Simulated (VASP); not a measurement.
# O (I4_1/amd) in VASP: further runs, part 2 of 2

VASP 6.6.1. Earlier steps stand in the parts before.

**3. Single point, r2SCAN**

POSCAR reads:

```
O
1.0
    0.0000000000      1.9341105821      2.7348323632
    1.9341105821      0.0000000000      2.7348323632
    1.9341105821      1.9341105821      0.0000000000
O
2
Direct
    0.2500000000      0.2500000000      0.2500000000
    0.0000000000      0.0000000000      0.0000000000
```

INCAR.step1 reads:

```
SYSTEM = O
  PREC = Accurate
  ENCUT = 520
  ISMEAR = 0
  SIGMA = 0.15
  LREAL = .False.
  LASPH = .True.
  NELM = 100
  NBANDS = 13
  GGA = PE
  ALGO = Normal
  EDIFF = 1E-4
  LWAVE = .True.
  LCHARG = .False.
```

INCAR.step2 reads:

```
SYSTEM = O
  PREC = Accurate
  ENCUT = 520
  EDIFF = 1E-7
  ISMEAR = 0
  SIGMA = 0.15
  LREAL = .False.
  LASPH = .True.
  NELM = 100
  ALGO = Normal
  ISIF = 2
  LWAVE = .False.
  LCHARG = .True.
  METAGGA = R2SCAN
  LMIXTAU = .True.
  LELF = .True.
  LVHAR = .True.
  NBANDS = 13
  ISTART = 1
```

KPOINTS reads:

```
Automatic mesh
0
Gamma
  20 20 20
  0 0 0
```

Potentials or basis: VASP PAW PBE potentials, release 64 (O).

Run with:

```bash
$ cat potpaw_PBE.64/O/POTCAR > POTCAR
$ cp INCAR.step1 INCAR
$ mpirun -np 1 vasp_std > vasp.out
$ cp INCAR.step2 INCAR
$ mpirun -np 1 vasp_std > vasp.out
```

OUTCAR:

```text
SYSTEM = O
   PREC = Accurate
   ENCUT = 520
   EDIFF = 1E-7
   ISMEAR = 0
   LREAL = .False.
   LASPH = .True.
   NELM = 100
   ISIF = 2
   METAGGA = R2SCAN
   ISTART = 1

 ion  position               nearest neighbor table
   1  0.250  0.250  0.250-   2 1.93   2 1.93   2 1.93   2 1.93
   2  0.000  0.000  0.000-   1 1.93   1 1.93   1 1.93   1 1.93

  LATTYP: Found a body centered tetragonal cell.
 ALAT       =     2.7352454163
 C/A-ratio  =     1.9996979773

  Lattice vectors:

 A1 = (  -1.9341105821,   0.0000000000,   2.7348323632)
 A2 = (   1.9341105821,   0.0000000000,   2.7348323632)
 A3 = (   0.0000000000,   1.9341105821,  -2.7348323632)

Analysis of symmetry for initial positions (statically):
=====================================================================
 Subroutine PRICEL returns:
 Original cell was already a primitive cell.

 Routine SETGRP: Setting up the symmetry group for a
 body centered tetragonal supercell.

 Subroutine GETGRP returns: Found 16 space group operations
 (whereof  8 operations were pure point group operations)
 out of a pool of 16 trial point group operations.

The static configuration has the point symmetry D_2d.
 The point group associated with its full space group is D_4h.

Analysis of symmetry for dynamics (positions and initial velocities):
=====================================================================
 Subroutine PRICEL returns:
 Original cell was already a primitive cell.

 Routine SETGRP: Setting up the symmetry group for a
 body centered tetragonal supercell.

 Subroutine GETGRP returns: Found 16 space group operations
 (whereof  8 operations were pure point group operations)
 out of a pool of 16 trial point group operations.

The dynamic configuration has the point symmetry D_2d.
 The point group associated with its full space group is D_4h.

 Subroutine INISYM returns: Found 16 space group operations
 (whereof  8 operations are pure point group operations),
 and found     1 'primitive' translations

----------------------------------------------------------------------------------------

                                     Primitive cell

  volume of cell :      20.4608

  direct lattice vectors                    reciprocal lattice vectors
     0.000000000  1.934110582  2.734832363    -0.258516759  0.258516759  0.182826563
     1.934110582  0.000000000  2.734832363     0.258516759 -0.258516759  0.182826563
     1.934110582  1.934110582  0.000000000     0.258516759  0.258516759 -0.182826563

  length of vectors
     3.349640548  3.349640548  2.735245416     0.408763234  0.408763234  0.408763234

  position of ions in fractional coordinates (direct lattice)
     0.250000000  0.250000000  0.250000000
     0.000000000  0.000000000  0.000000000

  ion indices of the primitive-cell ions
   primitive index   ion index
                 1           1
                 2           2

----------------------------------------------------------------------------------------

 KPOINTS: Automatic mesh

[... 28 lines left out ...]
  0.200000 -0.000000  0.000000      8.000000
  0.250000  0.000000  0.000000      8.000000
[... 16 lines left out ...]
 -0.400000  0.050000  0.000000      8.000000
 -0.350000  0.050000  0.000000      8.000000
 [... further k-points ...]
   k-points           NKPTS =    641   k-points in BZ     NKDIM =    641   number of bands    NBANDS=     13
   number of dos      NEDOS =    301   number of ions     NIONS =      2
   total plane-waves  NPLWV =  15680
   dimension x,y,z NGX =    28 NGY =   28 NGZ =   20
   dimension x,y,z NGXF=    56 NGYF=   56 NGZF=   40
   ions per type =               2
   NGX,Y,Z   is equivalent  to a cutoff of  13.90, 13.90, 12.16 a.u.
   NGXF,Y,Z  is equivalent  to a cutoff of  27.79, 27.79, 24.31 a.u.
 SYSTEM =  O
   PREC   = accura    normal or accurate (medium, high low for compatibility)
   ISTART =      1    job   : 0-new  1-cont  2-samecut
   ICHARG =      0    charge: 1-file 2-atom 10-const
   ISPIN  =      1    spin polarized calculation?
   LNONCOLLINEAR =      F non collinear calculations
   LSORBIT =      F    spin-orbit coupling
   LASPH  =      T    aspherical Exc in radial PAW
   ENCUT  =  520.0 eV  38.22 Ry    6.18 a.u.   6.23  6.23  5.09*2*pi/ulx,y,z
   NELM   =    100;   NELMIN=  2; NELMDL=  0     # of ELM steps
   EDIFF  = 0.1E-06   stopping-criterion for ELM
   LREAL  =      F    real-space projection
   EDIFFG = 0.1E-05   stopping-criterion for IOM
   NSW    =      0    number of steps for IOM
   IBRION =     -1    ionic relax: 0-MD 1-quasi-New 2-CG
   NFREE  =      0    steps in history (QN), initial steepest desc. (CG)
   ISIF   =      2    stress and relaxation
   ISYM   =      2    0-nonsym 1-usesym 2-fastsym
   POTIM  = 0.5000    time-step for ionic-motion
   TEBEG  =    0.0;   TEEND  =   0.0 temperature during run
   PSTRESS=    0.0 pullay stress
   NELECT =      12.0000    total number of electrons
   NUPDOWN=      -1.0000    fix difference up-down
   EMIN   =  10.00;   EMAX   =-10.00  energy-range for DOS
   EFERMI =   0.00;   METHOD = LEGACY
   ISMEAR =     0;   SIGMA  =   0.15  broadening in eV -4-tet -1-fermi 0-gaus
   EFERMI_NEDOS =   21; number of points for ismear=-14 and -15
   IALGO  =     38    algorithm
   IMIX   =      4    mixing-type and parameters
     AMIX     =   0.40;   BMIX     =  1.00
     AMIX_MAG =   1.60;   BMIX_MAG =  1.00
  volume/ion in A,a.u.               =      10.23        69.04
  Fermi-wavevector in a.u.,A,eV,Ry     =   1.370337  2.589562 25.549351  1.877824
  Thomas-Fermi vector in A             =   2.496132
   LORBIT       =      0    0 simple, 1 ext, 2 COOP (PROOUT), +10 PAW based schemes
   METAGGA = R2SCAN    functional components
   LHFCALC =     F    Hartree Fock is set to
   AEXX    =    0.0000 exact exchange contribution
   IVDW    =     0    specifies the selected vdW correction
   LEPSILON=     F    determine dielectric tensor
   LRPA    =     F    only Hartree local field effects (RPA)
 non-spin polarized calculation
 Gauss-broadening in eV      SIGMA  =   0.15
  energy-cutoff  :      520.00
  volume of cell :       20.46
 maximum number of plane-waves:       570
 NGX is ok and might be reduce to    28
   NGX = 13   NGY = 13   NGZ = 11

 number of electron      11.9999998 magnetization

 Free energy of the ion-electron system (eV)
  ---------------------------------------------------
  ext. energy  EPLUGINS =         0.00000000
  ---------------------------------------------------
  free energy    TOTEN  =        -7.66200693 eV

  energy without entropy =       -7.64706226  energy(sigma->0) =       -7.65453460

 E-fermi :   0.0593     XC(G=0): -11.0184

 val. band max:        0.0583972693   @ k =  -0.2000   0.2000   0.0500
 cond. band min:       0.0619223283   @ k =  -0.4000   0.2000   0.0500
 fundamental gap:      0.0035250590
 Fermi energy:         0.0593098456

 k-point     1 :       0.0000    0.0000    0.0000
  band No.  band energies     occupation
      1     -22.2871      2.00000
      2     -14.8379      2.00000
      3      -5.3919      2.00000
      4      -2.5137      2.00000
      5      -2.5137      2.00000
      6      -0.7723      2.00000
      7      -0.7723      2.00000
      8       1.3490      0.00000
      9      11.3834      0.00000
     10      19.2777      0.00000
     11      21.8121      0.00000
     12      26.6254      0.00000
     13      28.9984      0.00000
[... 354 lines left out ...]
  band No.  band energies     occupation
      1     -20.8195      2.00000
      2     -16.6319      2.00000
      3      -5.8194      2.00000
      4      -4.5307      2.00000
      5      -2.9891      2.00000
      6      -0.2640      1.99770
      7       0.1997      0.18548
      8       1.7313      0.00000
      9      14.7408      0.00000
     10      18.8616      0.00000
     11      21.1433      0.00000
     12      24.7103      0.00000
     13      25.6918      0.00000

 [... further k-points ...]

------------------------ aborting loop because EDIFF is reached ----------------------------------------

  FORCE on cell =-STRESS in cart. coord.  units (eV):
  Direction    XX          YY          ZZ          XY          YZ          ZX
  --------------------------------------------------------------------------------------
  -------------------------------------------------------------------------------------
  Total       -1.4422117     -1.4422117     -2.0718076      0.0000000     -0.0000000      0.0000000
  in kB     -112.9318088   -112.9318088   -162.2320646      0.0000000     -0.0000000      0.0000000
  external PRESSURE =    -129.3652274 kB  Pullay stress =       0.0000000 kB

 VOLUME and BASIS-vectors are now :
 -----------------------------------------------------------------------------
  energy-cutoff  :      520.00
  volume of cell :       20.46
      direct lattice vectors                 reciprocal lattice vectors
     0.000000000  1.934110582  2.734832363    -0.258516759  0.258516759  0.182826563
     1.934110582  0.000000000  2.734832363     0.258516759 -0.258516759  0.182826563
     1.934110582  1.934110582  0.000000000     0.258516759  0.258516759 -0.182826563

 POSITION                                       TOTAL-FORCE (eV/Angst)
 -----------------------------------------------------------------------------------
      0.96706      0.96706      1.36742        -0.000000      0.000000      0.000000
      0.00000      0.00000      0.00000         0.000000      0.000000     -0.000000
 -----------------------------------------------------------------------------------
    total drift:                                0.000000      0.000000      0.000000

  FREE ENERGIE OF THE ION-ELECTRON SYSTEM (eV)
  ---------------------------------------------------
  free  energy   TOTEN  =        -7.6620069295 eV

  energy  without entropy=       -7.6470622645  energy(sigma->0) =       -7.65453460
```

It took 5.4 min on 1 thread of Intel Xeon 6975P-C (Granite Rapids), shared host; peak memory 0.24 GiB.

What came out:

```yaml
Free_energy: -7.6620 eV
Pressure: -12.9 GPa
Band_gap_on_the_k_mesh: zero (bands 6 and 7 overlap by 1.39 eV)
```

Caveat: the cell stands under tension; the PAW data sets were made with another functional, which shifts forces and pressure a little.

**4. Single point, r2SCAN**

POSCAR reads:

```
O
1.0
    0.0000000000      2.2917019222      1.9479466339
    2.2917019222      0.0000000000      1.9479466339
    2.2917019222      2.2917019222      0.0000000000
O
2
Direct
    0.2500000000      0.2500000000      0.2500000000
    0.0000000000      0.0000000000      0.0000000000
```

INCAR.step1 reads:

```
SYSTEM = O
  PREC = Accurate
  ENCUT = 520
  ISMEAR = 0
  SIGMA = 0.15
  LREAL = .FALSE.
  LASPH = .TRUE.
  NELM = 100
  NBANDS = 13
  GGA = PE
  ALGO = Normal
  EDIFF = 1E-4
  LWAVE = .TRUE.
  LCHARG = .FALSE.
```

INCAR.step2 reads:

```
SYSTEM = O
  PREC = Accurate
  ENCUT = 520
  EDIFF = 1E-6
  ISMEAR = 0
  SIGMA = 0.15
  LREAL = .FALSE.
  LASPH = .TRUE.
  NELM = 100
  ALGO = Normal
  ISIF = 2
  LWAVE = .FALSE.
  LCHARG = .FALSE.
  METAGGA = R2SCAN
  LMIXTAU = .TRUE.
  NBANDS = 13
  ISTART = 1
```

KPOINTS reads:

```
regular mesh
0
G
  20 20 20
  0 0 0
```

Run with:

```bash
$ cat potpaw_PBE.64/O/POTCAR > POTCAR
$ cp INCAR.step1 INCAR
$ mpirun -np 1 vasp_std > vasp.out
$ cp INCAR.step2 INCAR
$ mpirun -np 1 vasp_std > vasp.out
```

Run time: 2.2 min. Hardware: 1 thread of Intel Xeon 6975P-C (Granite Rapids), shared host; peak memory 0.23 GiB.

It converged, with:

| Property | Result |
| --- | --- |
| Free energy | -7.5738 eV |
| Pressure | -2.5 GPa |
| Band gap on the k mesh | zero (bands 6 and 7 overlap by 0.96 eV) |

Stress tensor (GPa, compression positive):
```
 0.87  0.00  0.00
 0.00  0.87  0.00
 0.00  0.00 -9.25
```

Levels at points of the mesh, in eV from the Fermi level:
| k point | band 2 | band 3 | band 4 | band 5 | band 6 | band 7 | band 8 | band 9 | band 10 | band 11 |
| --- | --- | --- | --- | --- | --- | --- | --- | --- | --- | --- |
| (0.00, 0.00, 0.00) | -14.59 | -4.40 | -4.40 | -3.34 | -1.30 | -0.27 | -0.27 | 10.49 | 22.86 | 23.69 |
| (0.50, 0.00, 0.00) | -17.43 | -5.51 | -5.44 | -4.54 | 0.23 | 0.70 | 1.19 | 14.28 | 16.85 | 20.13 |
| (0.50, 0.50, 0.00) | -19.13 | -6.75 | -6.75 | -2.60 | -2.60 | 2.14 | 2.14 | 14.57 | 14.57 | 23.38 |
| (0.50, 0.00, 0.50) | -19.44 | -5.83 | -5.83 | -2.18 | -2.18 | 1.61 | 1.61 | 13.86 | 13.86 | 25.80 |

Caveat: the stress differs along the axes, from -9 to 1 GPa; the PAW data sets were made with another functional, which shifts forces and pressure a little.

**5. The runs side by side**

| cell | gap on the mesh (eV) | pressure (GPa) |
| --- | --- | --- |
| a = 3.191, b = 3.191, c = 2.889 Å, angles 63.1, 63.1, 53.8°, 2 atoms | none | -3.8 |
| a = 3.350, b = 3.350, c = 2.735 Å, angles 65.9, 65.9, 48.2°, 2 atoms | none | -12.9 |
| a = 3.008, b = 3.008, c = 3.241 Å, angles 57.4, 57.4, 65.2°, 2 atoms | none | -2.5 |

Alike in all rows: task single point; level r2SCAN; potentials or basis VASP PAW PBE potentials, release 64 (O); no spin polarisation; k mesh 20 × 20 × 20; cutoff (eV) 520; smearing gaussian 0.15 eV.

Caveats: the PAW data sets were made with another functional, which shifts forces and pressure a little; the stress differs along the axes, from -7 to 3 GPa (at least some runs); the cell stands under tension (at least some runs); the stress differs along the axes, from -9 to 1 GPa (at least some runs).

Absolute energies hang on the potentials; compare differences alone.
